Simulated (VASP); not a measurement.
# Electronic screening in BaHfO3, part 3 of 5

Aim: the electronic dielectric tensor of BaHfO3 by several methods and functionals. The cell has space group P4mm, a computed entry that need not be the common form of this compound. Within 0.03 Å the cell has the higher symmetry Pm-3m, so small anisotropies below come from that deviation of the entry. The start is a computed cell from the Materials Project.

VASP 6.6.1, plane waves and PAW; the level of theory is named at each step.

So far, mean electronic dielectric tensor with local fields: step 3 (DFPT at PBE) 4.64.

## Step 4: DFPT, random-phase approximation at PBE

Level of this step: PBE; plane waves and PAW (Hf_pv, Ba_sv, O) (VASP).

LRPA = .TRUE. drops exchange and correlation from the local fields.

INCAR

```
SYSTEM = BaHfO3
PREC = Accurate
ENCUT = 520
EDIFF = 1E-08
NELM = 100
ISMEAR = 0
SIGMA = 0.01
LREAL = .FALSE.
ALGO = Normal
GGA = PE
NBANDS = 25
LWAVE = .FALSE.
LCHARG = .FALSE.
KPAR = 2
LEPSILON = .TRUE.
LRPA = .TRUE.
```

POSCAR

```
BaHfO3
1.0
    4.1695667999      0.0000000000      0.0000000000
    0.0000000000      4.1695667999      0.0000000000
    0.0000000000      0.0000000000      4.1703766343
Hf Ba O
1 1 3
Direct
    0.0000000000      0.0000000000      0.4978753300
    0.5000000000      0.5000000000      0.9964249600
    0.0000000000      0.5000000000      0.4988901400
    0.5000000000      0.0000000000      0.4988901400
    0.0000000000      0.0000000000      0.9979412200
```

KPOINTS

```
Automatic mesh
0
Gamma
8 8 8
0 0 0
```

Potentials, in the order of the species: Hf_pv, Ba_sv and O (PBE family, release 64).

Command:

```sh
$ mpirun -np 2 vasp_std
```

The program printed:

```text
[... set-up lines as in an earlier step ...]
 entering main loop
       N       E                     dE             d eps       ncg     rms          rms(c)
[... 16 cycles as in an earlier step ...]
   1 F= -.43537592E+02 E0= -.43537592E+02  d E =-.948592E-22
 Linear response reoptimize wavefunctions to high precision
[... 2 cycles as in an earlier step ...]
 Linear response G [H, r] |phi>, progress :
  Direction:   1
       N       E                     dE             d eps       ncg     rms
[... 13 cycles as in an earlier step ...]
 Linear response G [H, r] |phi>, progress :
  Direction:   2
       N       E                     dE             d eps       ncg     rms
[... 13 cycles as in an earlier step ...]
 Linear response G [H, r] |phi>, progress :
  Direction:   3
       N       E                     dE             d eps       ncg     rms
[... 13 cycles as in an earlier step ...]
 Linear response to external field (no local field effect), progress :
  Direction:   1
       N       E                     dE             d eps       ncg     rms          rms(c)
RMM:   1     0.552735825807E+07    0.55274E+07   -0.22886E+00  7636   0.386E+00
RMM:   2     0.552735824616E+07   -0.11912E-01   -0.56796E-02  7114   0.824E-01
RMM:   3     0.552735824404E+07   -0.21186E-02   -0.74393E-03  7555   0.186E-01
RMM:   4     0.552735824382E+07   -0.22382E-03   -0.53012E-04  7857   0.488E-02
RMM:   5     0.552735824380E+07   -0.20274E-04   -0.55752E-05  7910   0.152E-02
RMM:   6     0.552735824380E+07   -0.21933E-05   -0.93092E-06  7781   0.537E-03
RMM:   7     0.552735824380E+07   -0.25146E-06    0.27218E-07  7582   0.268E-03
RMM:   8     0.552735824380E+07   -0.30734E-07   -0.31016E-06  7281   0.183E-03
RMM:   9     0.552735824380E+07    0.27940E-08   -0.13457E-06  6863   0.153E-03
RMM:  10     0.552735824380E+07   -0.15832E-07   -0.27182E-06  6344   0.142E-03
RMM:  11     0.552735824380E+07   -0.18626E-08   -0.22319E-06  5855   0.138E-03
RMM:  12     0.552735824380E+07   -0.27940E-08   -0.28462E-06  5630   0.137E-03
RMM:  13     0.552735824380E+07   -0.18626E-08   -0.24332E-06  5512   0.135E-03
 change of polarisation eV/A/(eV/A) component  1 :     1.229    -0.191    -0.206
 dielectric tensor                  component  1 :     4.066    -0.477    -0.514
 Linear response to external field (no local field effect), progress :
  Direction:   2
       N       E                     dE             d eps       ncg     rms          rms(c)
RMM:   1     0.552735797900E+07    0.55274E+07   -0.35956E+00  7521   0.460E+00
RMM:   2     0.552735796313E+07   -0.15868E-01   -0.76129E-02  7084   0.941E-01
RMM:   3     0.552735796059E+07   -0.25441E-02   -0.92902E-03  7433   0.201E-01
RMM:   4     0.552735796031E+07   -0.27523E-03   -0.63875E-04  7756   0.524E-02
RMM:   5     0.552735796029E+07   -0.24963E-04   -0.69720E-05  7719   0.161E-02
RMM:   6     0.552735796029E+07   -0.27046E-05   -0.92960E-06  7488   0.586E-03
RMM:   7     0.552735796029E+07   -0.34552E-06   -0.42461E-06  7308   0.307E-03
RMM:   8     0.552735796029E+07   -0.45635E-07   -0.90598E-06  7036   0.217E-03
RMM:   9     0.552735796029E+07   -0.93132E-08   -0.81489E-07  6668   0.184E-03
RMM:  10     0.552735796029E+07   -0.46566E-08   -0.40722E-06  6218   0.174E-03
RMM:  11     0.552735796029E+07   -0.74506E-08   -0.37092E-06  5810   0.171E-03
RMM:  12     0.552735796029E+07   -0.18626E-08   -0.43831E-06  5656   0.169E-03
 change of polarisation eV/A/(eV/A) component  2 :    -0.191     1.796    -0.176
 dielectric tensor                  component  2 :    -0.477     5.481    -0.439
 Linear response to external field (no local field effect), progress :
  Direction:   3
       N       E                     dE             d eps       ncg     rms          rms(c)
RMM:   1     0.552735811832E+07    0.55274E+07   -0.29445E+00  7479   0.423E+00
RMM:   2     0.552735810467E+07   -0.13658E-01   -0.66825E-02  6998   0.877E-01
RMM:   3     0.552735810236E+07   -0.23098E-02   -0.80138E-03  7295   0.189E-01
RMM:   4     0.552735810211E+07   -0.24247E-03   -0.57644E-04  7609   0.494E-02
RMM:   5     0.552735810209E+07   -0.22178E-04   -0.60421E-05  7593   0.152E-02
RMM:   6     0.552735810209E+07   -0.24028E-05   -0.12538E-05  7348   0.542E-03
RMM:   7     0.552735810209E+07   -0.28033E-06    0.47513E-06  6986   0.272E-03
RMM:   8     0.552735810209E+07   -0.24214E-07   -0.10378E-05  6675   0.190E-03
RMM:   9     0.552735810209E+07   -0.26077E-07   -0.47019E-06  6245   0.159E-03
RMM:  10     0.552735810209E+07   -0.46566E-08   -0.24337E-06  5842   0.149E-03
RMM:  11     0.552735810209E+07   -0.46566E-08   -0.49092E-06  5405   0.145E-03
RMM:  12     0.552735810209E+07   -0.27940E-08   -0.14649E-06  5207   0.144E-03
RMM:  13     0.552735810209E+07   -0.18626E-08   -0.57030E-06  5102   0.143E-03
 change of polarisation eV/A/(eV/A) component  3 :    -0.206    -0.176     1.512
 dielectric tensor                  component  3 :    -0.514    -0.439     4.774
 Linear response to external field, progress :
  Direction:   1
       N       E                     dE             d eps       ncg     rms          rms(c)
 local field effects only on Hartree level (RPA) included
RMM:   1     0.552735811854E+07    0.55274E+07   -0.29421E+00 17274   0.423E+00
RMM:   2     0.552735810463E+07   -0.13911E-01   -0.66662E-02 16217   0.880E-01    0.195E+00
RMM:   3     0.552735815977E+07    0.55147E-01   -0.53698E-02 13964   0.123E+00    0.998E-01
RMM:   4     0.552735817580E+07    0.16026E-01   -0.41132E-02 14345   0.110E+00    0.239E-01
RMM:   5     0.552735817578E+07   -0.24152E-04   -0.36122E-03 15842   0.268E-01    0.124E-01
RMM:   6     0.552735817570E+07   -0.79753E-04   -0.47718E-04 16610   0.737E-02    0.409E-02
RMM:   7     0.552735817568E+07   -0.14857E-04   -0.51970E-05 16890   0.240E-02    0.120E-02
RMM:   8     0.552735817568E+07   -0.11008E-05   -0.13133E-06 17342   0.108E-02    0.545E-03
RMM:   9     0.552735817568E+07   -0.17602E-06   -0.21235E-06 17741   0.408E-03    0.189E-03
RMM:  10     0.552735817568E+07   -0.27940E-07    0.20266E-06 17320   0.256E-03    0.106E-03
RMM:  11     0.552735817568E+07   -0.11176E-07   -0.27743E-06 17343   0.176E-03    0.190E-04
RMM:  12     0.552735817568E+07   -0.27940E-08   -0.28857E-06 16902   0.147E-03    0.375E-04
RMM:  13     0.552735817568E+07    0.00000E+00   -0.20380E-06 15956   0.134E-03    0.484E-05
RMM:  14     0.552735817568E+07    0.00000E+00   -0.27120E-06 13826   0.128E-03    0.206E-05
RMM:  15     0.552735817568E+07   -0.93132E-09   -0.16035E-06 12480   0.127E-03    0.759E-06
 change of polarisation eV/A/(eV/A) component  1 :     1.365    -0.021     0.000
 dielectric tensor                  component  1 :     4.406    -0.052     0.000
 Linear response to external field, progress :
  Direction:   2
       N       E                     dE             d eps       ncg     rms          rms(c)
 local field effects only on Hartree level (RPA) included
RMM:   1     0.552735811854E+07    0.55274E+07   -0.29421E+00 17274   0.423E+00
RMM:   2     0.552735810463E+07   -0.13912E-01   -0.66686E-02 16221   0.880E-01    0.195E+00
RMM:   3     0.552735815977E+07    0.55149E-01   -0.53743E-02 13961   0.123E+00    0.998E-01
RMM:   4     0.552735817580E+07    0.16025E-01   -0.41143E-02 14345   0.110E+00    0.239E-01
RMM:   5     0.552735817578E+07   -0.23792E-04   -0.36088E-03 15839   0.267E-01    0.124E-01
RMM:   6     0.552735817570E+07   -0.79577E-04   -0.47754E-04 16610   0.737E-02    0.411E-02
RMM:   7     0.552735817568E+07   -0.14835E-04   -0.49902E-05 16875   0.241E-02    0.120E-02
RMM:   8     0.552735817568E+07   -0.10934E-05   -0.19711E-06 17369   0.107E-02    0.568E-03
RMM:   9     0.552735817568E+07   -0.18068E-06   -0.36542E-06 17687   0.431E-03    0.175E-03
RMM:  10     0.552735817568E+07   -0.28871E-07    0.18940E-06 17322   0.258E-03    0.108E-03
RMM:  11     0.552735817568E+07   -0.11176E-07   -0.34133E-06 17409   0.178E-03    0.193E-04
RMM:  12     0.552735817568E+07   -0.27940E-08   -0.19263E-06 16901   0.147E-03    0.211E-04
RMM:  13     0.552735817568E+07    0.00000E+00   -0.27491E-06 15810   0.134E-03    0.804E-05
RMM:  14     0.552735817568E+07    0.00000E+00   -0.27705E-06 14093   0.130E-03    0.481E-05
RMM:  15     0.552735817568E+07   -0.18626E-08   -0.25034E-06 12598   0.129E-03    0.117E-05
RMM:  16     0.552735817568E+07    0.00000E+00   -0.26966E-06 11796   0.128E-03    0.451E-06
 change of polarisation eV/A/(eV/A) component  2 :    -0.078     1.365     0.000
 dielectric tensor                  component  2 :    -0.194     4.406     0.000
 Linear response to external field, progress :
  Direction:   3
       N       E                     dE             d eps       ncg     rms          rms(c)
 local field effects only on Hartree level (RPA) included
RMM:   1     0.552735811832E+07    0.55274E+07   -0.29445E+00  7479   0.423E+00
RMM:   2     0.552735810467E+07   -0.13659E-01   -0.66825E-02  6992   0.877E-01    0.195E+00
RMM:   3     0.552735815982E+07    0.55150E-01   -0.53717E-02  5977   0.122E+00    0.998E-01
RMM:   4     0.552735817585E+07    0.16037E-01   -0.41293E-02  6221   0.110E+00    0.239E-01
RMM:   5     0.552735817583E+07   -0.22603E-04   -0.35386E-03  6818   0.266E-01    0.126E-01
RMM:   6     0.552735817575E+07   -0.77537E-04   -0.46551E-04  7131   0.722E-02    0.417E-02
RMM:   7     0.552735817574E+07   -0.13269E-04   -0.51340E-05  7227   0.241E-02    0.116E-02
RMM:   8     0.552735817574E+07   -0.12787E-05   -0.70858E-06  7488   0.989E-03    0.586E-03
RMM:   9     0.552735817574E+07   -0.55879E-08    0.33469E-06  7545   0.466E-03    0.149E-03
RMM:  10     0.552735817574E+07   -0.60536E-07    0.34663E-06  7425   0.249E-03    0.923E-04
RMM:  11     0.552735817574E+07    0.93132E-09   -0.18350E-06  7562   0.167E-03    0.199E-04
RMM:  12     0.552735817574E+07   -0.83819E-08    0.76578E-08  7054   0.142E-03    0.308E-04
 change of polarisation eV/A/(eV/A) component  3 :    -0.198    -0.169     1.365
 dielectric tensor                  component  3 :    -0.495    -0.422     4.406
```

It took 4.6 min on 2 MPI ranks of Intel Xeon 6975P-C (Granite Rapids), shared host; peak memory 1.6 GiB; 9.1 min of CPU time.

OUTCAR, selected parts (step 4):

```text
The static configuration has the point symmetry C_4v.

 Found     75 irreducible k-points:

   NELECT =      38.0000    total number of electrons

 PIEZOELECTRIC TENSOR FIELD DIRECTION 3  (C/m^2)
 -----------------------------------------------------------------------------
     0.00297  0.00000  0.00000
     0.00000  0.00297  0.00000
     0.00000 -0.00000  0.00007

 MACROSCOPIC STATIC DIELECTRIC TENSOR (including local field effects in RPA (Hartree))
 ------------------------------------------------------
           4.406340    -0.000000     0.000000
           0.000000     4.406340    -0.000000
           0.000000    -0.000000     4.406046
 ------------------------------------------------------

[... 11 parts as in an earlier step ...]
```

Electronic dielectric tensor with local fields:

```
4.41 0.00 0.00
0.00 4.41 0.00
0.00 0.00 4.41
```

The electronic dielectric tensor with local fields is isotropic, 4.41.

[end of part 3 of 5]

[Lines on the potential files, build, host, timing and source positions are cut from VASP's logs without a mark.]

[Logs are printed without paths, hosts, clocks, repeated set-up lines and the standing remarks that a program may print on its own settings, such as how far it seeks lower states.]

[Hosts, paths, dates, database ids (printed as entryN), source tags and the programs' standing remarks are cut or masked in the printed files.]
